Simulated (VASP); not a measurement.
# YN (YN (Fm-3m)) (Fm-3m) in VASP: further runs

Runs on YN (YN (Fm-3m)). Level: PBEsol. Tasks: single point, relaxation of cell and atoms.

All numbers are computed with VASP 6.6.1; they aren't measurements. Logs are shortened: lines on timing, memory, paths and dates and some standing lists are left out, and cuts for length are marked.

## (1) The cell of the first run

The structure is cubic, space group Fm-3m (No. 225). Conventional cell: a = 4.857 Å, b = 4.857 Å, c = 4.857 Å, α = 90.00°, β = 90.00°, γ = 90.00°. Y (site symmetry m-3m) has 6 N at 2.43 Å within 3.2 Å. Within 3.2 Å of N (site symmetry m-3m) lie 6 Y at 2.43 Å.

## (2) Single point, PBEsol

The input, INCAR:

```
PREC = Accurate
ENCUT = 520
EDIFF = 1E-7
ISMEAR = -1
SIGMA = 0.05
LREAL = F
LASPH = T
NELM = 60
ALGO = Normal
ISIF = 2
LWAVE = F
LCHARG = F
GGA = PS
NBANDS = 15
```

The input, KPOINTS:

```
Automatic mesh
0
Gamma
  14 14 14
```

The input, POSCAR:

```
YN
1.0
    0.0000000000      2.4283122461      2.4283122461
    2.4283122461      0.0000000000      2.4283122461
    2.4283122461      2.4283122461      0.0000000000
Y N
1 1
Direct
    0.0000000000      0.0000000000      0.0000000000
    0.5000000000      0.5000000000      0.5000000000
```

Potentials or basis: VASP PAW PBE potentials, release 64 (Y_sv, N).

Command:

```
cat potpaw_PBE.64/Y_sv/POTCAR potpaw_PBE.64/N/POTCAR > POTCAR
mpirun -np 1 vasp_std > vasp.out
```

OUTCAR:

```text
PREC = Accurate
   ENCUT = 520
   EDIFF = 1E-7
   ISMEAR = -1
   LREAL = F
   LASPH = T
   NELM = 60
   ISIF = 2
   GGA = PS

 ion  position               nearest neighbor table
   1  0.000  0.000  0.000-   2 2.43   2 2.43   2 2.43   2 2.43   2 2.43   2 2.43
   2  0.500  0.500  0.500-   1 2.43   1 2.43   1 2.43   1 2.43   1 2.43   1 2.43

  LATTYP: Found a face centered cubic cell.
 ALAT       =     4.8566244922

  Lattice vectors:

 A1 = (   0.0000000000,   2.4283122461,   2.4283122461)
 A2 = (   2.4283122461,   0.0000000000,   2.4283122461)
 A3 = (   2.4283122461,   2.4283122461,   0.0000000000)

Analysis of symmetry for initial positions (statically):
=====================================================================
 Subroutine PRICEL returns:
 Original cell was already a primitive cell.

 Routine SETGRP: Setting up the symmetry group for a
 face centered cubic supercell.

 Subroutine GETGRP returns: Found 48 space group operations
 (whereof 48 operations were pure point group operations)
 out of a pool of 48 trial point group operations.

The static configuration has the point symmetry O_h .

Analysis of symmetry for dynamics (positions and initial velocities):
=====================================================================
 Subroutine PRICEL returns:
 Original cell was already a primitive cell.

 Routine SETGRP: Setting up the symmetry group for a
 face centered cubic supercell.

 Subroutine GETGRP returns: Found 48 space group operations
 (whereof 48 operations were pure point group operations)
 out of a pool of 48 trial point group operations.

The dynamic configuration has the point symmetry O_h .

 Subroutine INISYM returns: Found 48 space group operations
 (whereof 48 operations are pure point group operations),
 and found     1 'primitive' translations

----------------------------------------------------------------------------------------

                                     Primitive cell

  volume of cell :      28.6381

  direct lattice vectors                    reciprocal lattice vectors
     0.000000000  2.428312246  2.428312246    -0.205904328  0.205904328  0.205904328
     2.428312246  0.000000000  2.428312246     0.205904328 -0.205904328  0.205904328
     2.428312246  2.428312246  0.000000000     0.205904328  0.205904328 -0.205904328

  length of vectors
     3.434152112  3.434152112  3.434152112     0.356636757  0.356636757  0.356636757

  position of ions in fractional coordinates (direct lattice)
     0.000000000  0.000000000  0.000000000
     0.500000000  0.500000000  0.500000000

  ion indices of the primitive-cell ions
   primitive index   ion index
                 1           1
                 2           2

----------------------------------------------------------------------------------------

 KPOINTS: Automatic mesh

Automatic generation of k-mesh.
 Grid dimensions read from file:
 generate k-points for:   14   14   14

 Generating k-lattice:

  Cartesian coordinates                     Fractional coordinates (reciprocal lattice)
    -0.014707452  0.014707452  0.014707452     0.071428571  0.000000000  0.000000000
     0.014707452 -0.014707452  0.014707452     0.000000000  0.071428571  0.000000000
     0.014707452  0.014707452 -0.014707452     0.000000000  0.000000000  0.071428571

  Length of vectors
     0.025474054  0.025474054  0.025474054

  Shift w.r.t. Gamma in fractional coordinates (k-lattice)
     0.000000000  0.000000000  0.000000000

 Subroutine IBZKPT returns following result:
 ===========================================

 Found    104 irreducible k-points:

 Following reciprocal coordinates:
            Coordinates               Weight
  0.000000  0.000000  0.000000      1.000000
  0.071429  0.000000  0.000000      8.000000
  0.142857  0.000000  0.000000      8.000000
  0.214286  0.000000  0.000000      8.000000
  0.285714  0.000000  0.000000      8.000000
  0.357143  0.000000  0.000000      8.000000
[... 16 lines left out ...]
  0.214286  0.142857  0.000000     24.000000
  0.285714  0.142857  0.000000     24.000000
 [... further k-points ...]
   k-points           NKPTS =    104   k-points in BZ     NKDIM =    104   number of bands    NBANDS=     15
   number of dos      NEDOS =    301   number of ions     NIONS =      2
   total plane-waves  NPLWV =  21952
   dimension x,y,z NGX =    28 NGY =   28 NGZ =   28
   dimension x,y,z NGXF=    56 NGYF=   56 NGZF=   56
   ions per type =               1   1
   NGX,Y,Z   is equivalent  to a cutoff of  13.55, 13.55, 13.55 a.u.
   NGXF,Y,Z  is equivalent  to a cutoff of  27.11, 27.11, 27.11 a.u.
 SYSTEM =  unknown system
   PREC   = accura    normal or accurate (medium, high low for compatibility)
   ISTART =      0    job   : 0-new  1-cont  2-samecut
   ICHARG =      2    charge: 1-file 2-atom 10-const
   ISPIN  =      1    spin polarized calculation?
   LNONCOLLINEAR =      F non collinear calculations
   LSORBIT =      F    spin-orbit coupling
   LASPH  =      T    aspherical Exc in radial PAW
   ENCUT  =  520.0 eV  38.22 Ry    6.18 a.u.   6.39  6.39  6.39*2*pi/ulx,y,z
   NELM   =     60;   NELMIN=  2; NELMDL= -5     # of ELM steps
   EDIFF  = 0.1E-06   stopping-criterion for ELM
   LREAL  =      F    real-space projection
   EDIFFG = 0.1E-05   stopping-criterion for IOM
   NSW    =      0    number of steps for IOM
   IBRION =     -1    ionic relax: 0-MD 1-quasi-New 2-CG
   NFREE  =      0    steps in history (QN), initial steepest desc. (CG)
   ISIF   =      2    stress and relaxation
   ISYM   =      2    0-nonsym 1-usesym 2-fastsym
   POTIM  = 0.5000    time-step for ionic-motion
   TEBEG  =    0.0;   TEEND  =   0.0 temperature during run
   PSTRESS=    0.0 pullay stress
   NELECT =      16.0000    total number of electrons
   NUPDOWN=      -1.0000    fix difference up-down
   EMIN   =  10.00;   EMAX   =-10.00  energy-range for DOS
   EFERMI =   0.00;   METHOD = LEGACY
   ISMEAR =    -1;   SIGMA  =   0.05  broadening in eV -4-tet -1-fermi 0-gaus
   EFERMI_NEDOS =   21; number of points for ismear=-14 and -15
   IALGO  =     38    algorithm
   IMIX   =      4    mixing-type and parameters
     AMIX     =   0.40;   BMIX     =  1.00
     AMIX_MAG =   1.60;   BMIX_MAG =  1.00
  volume/ion in A,a.u.               =      14.32        96.63
  Fermi-wavevector in a.u.,A,eV,Ry     =   1.348343  2.547998 24.735774  1.818028
  Thomas-Fermi vector in A             =   2.476019
   LORBIT       =      0    0 simple, 1 ext, 2 COOP (PROOUT), +10 PAW based schemes
   GGA     = PS    functional components
   LHFCALC =     F    Hartree Fock is set to
   AEXX    =    0.0000 exact exchange contribution
   IVDW    =     0    specifies the selected vdW correction
   LEPSILON=     F    determine dielectric tensor
   LRPA    =     F    only Hartree local field effects (RPA)
 non-spin polarized calculation
  energy-cutoff  :      520.00
  volume of cell :       28.64
 maximum number of plane-waves:       785
 NGX is ok and might be reduce to    28
   NGX = 13   NGY = 13   NGZ = 13

 number of electron      16.0000001 magnetization

 Free energy of the ion-electron system (eV)
  ---------------------------------------------------
  ext. energy  EPLUGINS =         0.00000000
  ---------------------------------------------------
  free energy    TOTEN  =       -19.13148246 eV

  energy without entropy =      -19.13117278  energy(sigma->0) =      -19.13132762

 E-fermi :   4.1699     XC(G=0): -11.5431

 val. band max:        4.1234137045   @ k =   0.0000   0.0000   0.0000
 cond. band min:       4.1980212120   @ k =   0.5000   0.5000   0.0000
 fundamental gap:      0.0746075075
 Fermi energy:         4.1698643944

 k-point     1 :       0.0000    0.0000    0.0000
  band No.  band energies     occupation
      1     -36.4802      2.00000
      2     -16.1307      2.00000
      3     -16.1307      2.00000
      4     -16.1307      2.00000
      5      -8.7934      2.00000
      6       4.1234      1.43376
      7       4.1234      1.43376
      8       4.1234      1.43375
      9       7.2495      0.00000
     10       7.2495      0.00000
     11       7.2495      0.00000
     12       8.3812      0.00000
     13       9.3073      0.00000
     14       9.3073      0.00000
     15      14.8858      0.00000

 k-point     2 :       0.0714    0.0000    0.0000
  band No.  band energies     occupation
      1     -36.4737      2.00000
      2     -16.2031      2.00000
      3     -16.1353      2.00000
      4     -16.1353      2.00000
      5      -8.6947      2.00000
      6       3.7709      1.99932
      7       3.9320      1.98298
      8       3.9320      1.98298
      9       7.2953      0.00000
     10       7.3822      0.00000
     11       7.3822      0.00000
     12       8.6941      0.00000
     13       9.5842      0.00000
     14       9.5842      0.00000
     15      15.2385      0.00000

 k-point     3 :       0.1429    0.0000    0.0000
  band No.  band energies     occupation
      1     -36.4554      2.00000
      2     -16.3975      2.00000
      3     -16.1481      2.00000
      4     -16.1481      2.00000
      5      -8.4240      2.00000
      6       2.9748      2.00000
      7       3.4788      2.00000
      8       3.4788      2.00000
      9       7.3954      0.00000
     10       7.7477      0.00000
     11       7.7477      0.00000
     12       9.4613      0.00000
     13      10.3104      0.00000
     14      10.3104      0.00000
     15      16.1868      0.00000
[... 343 lines left out ...]
 k-point    23 :       0.2143    0.1429    0.0000
  band No.  band energies     occupation
      1     -36.4273      2.00000
      2     -16.5473      2.00000
      3     -16.2305      2.00000
      4     -16.2189      2.00000
      5      -8.1480      2.00000
      6       1.8680      2.00000
      7       3.4824      2.00000
      8       3.5783      1.99999
      9       6.2644      0.00000
     10       8.9138      0.00000
     11       8.9828      0.00000
     12       9.4822      0.00000
     13       9.9892      0.00000
     14      12.6164      0.00000
     15      17.5318      0.00000

 k-point    24 :       0.2857    0.1429    0.0000
  band No.  band energies     occupation
      1     -36.4015      2.00000
      2     -16.7668      2.00000
      3     -16.2580      2.00000
      4     -16.2397      2.00000
      5      -7.8706      2.00000
      6       1.4236      2.00000
      7       2.9279      2.00000
      8       3.1957      2.00000
      9       6.4680      0.00000
     10       9.4600      0.00000
     11       9.6066      0.00000
     12      10.2403      0.00000
     13      10.7835      0.00000
     14      13.4266      0.00000
     15      18.5131      0.00000

 [... further k-points ...]
[... 5 lines left out ...]
  --------------------------------------------------------------------------------------
  -------------------------------------------------------------------------------------
  Total       -0.0344512     -0.0344512     -0.0344512     -0.0000000      0.0000000      0.0000000
  in kB       -1.9273953     -1.9273953     -1.9273953     -0.0000000      0.0000000      0.0000000
  external PRESSURE =      -1.9273953 kB  Pullay stress =       0.0000000 kB

 VOLUME and BASIS-vectors are now :
 -----------------------------------------------------------------------------
  energy-cutoff  :      520.00
  volume of cell :       28.64
      direct lattice vectors                 reciprocal lattice vectors
     0.000000000  2.428312246  2.428312246    -0.205904328  0.205904328  0.205904328
     2.428312246  0.000000000  2.428312246     0.205904328 -0.205904328  0.205904328
     2.428312246  2.428312246  0.000000000     0.205904328  0.205904328 -0.205904328

 POSITION                                       TOTAL-FORCE (eV/Angst)
 -----------------------------------------------------------------------------------
      0.00000      0.00000      0.00000         0.000000     -0.000000      0.000000
      2.42831      2.42831      2.42831        -0.000000      0.000000     -0.000000
 -----------------------------------------------------------------------------------
    total drift:                                0.000000      0.000000      0.000000

  FREE ENERGIE OF THE ION-ELECTRON SYSTEM (eV)
  ---------------------------------------------------
  free  energy   TOTEN  =       -19.1314824627 eV

  energy  without entropy=      -19.1311727756  energy(sigma->0) =      -19.13132762
```

Wall time 52 s (1 thread of Intel Xeon Platinum 8259CL at 2.50GHz (Skylake/Cascade Lake), shared host); peak memory 0.21 GiB.

Results:

| Item | Value |
| --- | --- |
| Free energy | -19.1315 eV |
| Pressure | -0.2 GPa |
| Band gap on the k mesh | 0.07 eV, indirect (least direct gap 0.45 eV) |

Caveat: the PAW data sets were made with another functional, which shifts forces and pressure a little.

## (3) Relaxation of cell and atoms, PBEsol

This run uses another cell than the first one, of 14.68 Å³/atom, 1.025 times its volume.

The input, INCAR:

```
PREC = Accurate
ENCUT = 600
EDIFF = 1E-7
ISMEAR = -1
SIGMA = 0.05
LREAL = False
LASPH = True
NELM = 120
ALGO = Normal
ISIF = 3
LWAVE = False
LCHARG = False
GGA = PS
IBRION = 2
NSW = 80
EDIFFG = -0.01
GGA_COMPAT = False
NELMIN = 4
```

KPOINTS is that of step 2.

The input, POSCAR:

```
YN
1.0
    0.0000000000      2.4483615000      2.4483615000
    2.4483615000      0.0000000000      2.4483615000
    2.4483615000      2.4483615000      0.0000000000
Y N
1 1
Direct
    0.0000000000      0.0000000000      0.0000000000
    0.5000000000      0.5000000000      0.5000000000
```

Potentials or basis: VASP PAW PBE potentials, release 64 (Y_sv, N).

Command:

```
cat potpaw_PBE.64/Y_sv/POTCAR potpaw_PBE.64/N/POTCAR > POTCAR
mpirun -np 1 vasp_std > vasp.out
```

OUTCAR:

```text
PREC = Accurate
   ENCUT = 600
   EDIFF = 1E-7
   ISMEAR = -1
   LREAL = False
   LASPH = True
   NELM = 120
   ISIF = 3
   GGA = PS
   IBRION = 2
   NSW = 80
   EDIFFG = -0.01
   NELMIN = 4

 ion  position               nearest neighbor table
   1  0.000  0.000  0.000-   2 2.45   2 2.45   2 2.45   2 2.45   2 2.45   2 2.45
   2  0.500  0.500  0.500-   1 2.45   1 2.45   1 2.45   1 2.45   1 2.45   1 2.45

  LATTYP: Found a face centered cubic cell.
 ALAT       =     4.8967230000

  Lattice vectors:

 A1 = (   0.0000000000,   2.4483615000,   2.4483615000)
 A2 = (   2.4483615000,   0.0000000000,   2.4483615000)
 A3 = (   2.4483615000,   2.4483615000,   0.0000000000)

Analysis of symmetry for initial positions (statically):
=====================================================================
 Subroutine PRICEL returns:
 Original cell was already a primitive cell.

 Routine SETGRP: Setting up the symmetry group for a
 face centered cubic supercell.

 Subroutine GETGRP returns: Found 48 space group operations
 (whereof 48 operations were pure point group operations)
[... 172 lines left out ...]
  Total       -0.7841138     -0.7841138     -0.7841138      0.0000000     -0.0000000     -0.0000000
  in kB      -42.7989456    -42.7989456    -42.7989456      0.0000000     -0.0000000     -0.0000000
  external PRESSURE =     -42.7989456 kB  Pullay stress =       0.0000000 kB
[... 59 lines left out ...]
--------------------------------------- Ionic step        3  -------------------------------------------

 number of electron      16.0000001 magnetization

 Free energy of the ion-electron system (eV)
  ---------------------------------------------------
  ext. energy  EPLUGINS =         0.00000000
  ---------------------------------------------------
  free energy    TOTEN  =       -19.13418143 eV

  energy without entropy =      -19.13386753  energy(sigma->0) =      -19.13402448

 E-fermi :   4.1783     XC(G=0): -11.5512

 val. band max:        4.1333599989   @ k =   0.0000   0.0000   0.0000
 cond. band min:       4.2049147656   @ k =   0.5000   0.5000   0.0000
 fundamental gap:      0.0715547667
 Fermi energy:         4.1783400817

 k-point     1 :       0.0000    0.0000    0.0000
  band No.  band energies     occupation
      1     -36.4633      2.00000
      2     -16.1124      2.00000
      3     -16.1124      2.00000
      4     -16.1124      2.00000
      5      -8.7884      2.00000
      6       4.1334      1.42174
      7       4.1334      1.42174
      8       4.1334      1.42174
      9       7.2618      0.00000
     10       7.2618      0.00000
     11       7.2618      0.00000
     12       8.4066      0.00000
[... 331 lines left out ...]
 k-point    24 :       0.2857    0.1429    0.0000
  band No.  band energies     occupation
      1     -36.3840      2.00000
      2     -16.7525      2.00000
      3     -16.2404      2.00000
      4     -16.2219      2.00000
      5      -7.8617      2.00000
      6       1.4299      2.00000
      7       2.9361      2.00000
      8       3.2040      2.00000
      9       6.4789      0.00000
     10       9.4774      0.00000
     11       9.6238      0.00000
     12      10.2643      0.00000

 [... further k-points ...]
[... 5 lines left out ...]
  --------------------------------------------------------------------------------------
  -------------------------------------------------------------------------------------
  Total       -0.0047989     -0.0047989     -0.0047989      0.0000000     -0.0000000      0.0000000
  in kB       -0.2689155     -0.2689155     -0.2689155      0.0000000     -0.0000000      0.0000000
  external PRESSURE =      -0.2689155 kB  Pullay stress =       0.0000000 kB
[... 17 lines left out ...]
  FREE ENERGIE OF THE ION-ELECTRON SYSTEM (eV)
  ---------------------------------------------------
  free  energy   TOTEN  =       -19.1341814341 eV

  energy  without entropy=      -19.1338675275  energy(sigma->0) =      -19.13402448

 reached required accuracy - stopping structural energy minimisation
```

CONTCAR:

```text
YN
   1.00000000000000
     0.0000000000000000    2.4269904713609227    2.4269904713609227
     2.4269904713609227    0.0000000000000000    2.4269904713609227
     2.4269904713609227    2.4269904713609227   -0.0000000000000000
  Y               N
     1     1
Direct
     0.0000000000000000    0.0000000000000000    0.0000000000000000
     0.5000000000000000    0.5000000000000000    0.5000000000000000

  0.00000000E+00  0.00000000E+00  0.00000000E+00
  0.00000000E+00  0.00000000E+00  0.00000000E+00
```

Wall time 2.2 min (1 thread of Intel Xeon Platinum 8259CL at 2.50GHz (Skylake/Cascade Lake), shared host); peak memory 0.23 GiB.

Results:

* Free energy: -19.1342 eV
* Relaxed volume: 14.30 Å³/atom
* Relaxed cell: a = 3.432 Å, b = 3.432 Å, c = 3.432 Å, α = 60.00°, β = 60.00°, γ = 60.00°
* Space group after relaxing (to 0.05 Å): Fm-3m (No. 225)
* Energy gained by relaxing: 5.2 meV/atom
* Ionic steps: 3
* Pressure after relaxing: 0.0 GPa
* Band gap on the k mesh: 0.07 eV, indirect (least direct gap 0.44 eV)

The path:
```
step  energy change (eV)  largest force (eV/Å)  pressure (GPa)  volume (Å³)
   1              0.0000                0.0000           -4.28        29.35
   2              0.0043                0.0000            5.63        27.72
   3             -0.0105                0.0000           -0.03        28.59
```

Final structure:
```yaml
crystal:
  lattice:
    - [0.00000, 2.42699, 2.42699]
    - [2.42699, 0.00000, 2.42699]
    - [2.42699, 2.42699, 0.00000]
  atoms:
    - { symbol: Y, position: [0.00000, 0.00000, 0.00000] }
    - { symbol: N, position: [0.50000, 0.50000, 0.50000] }
```

Caveat: the PAW data sets were made with another functional, which shifts forces and pressure a little.
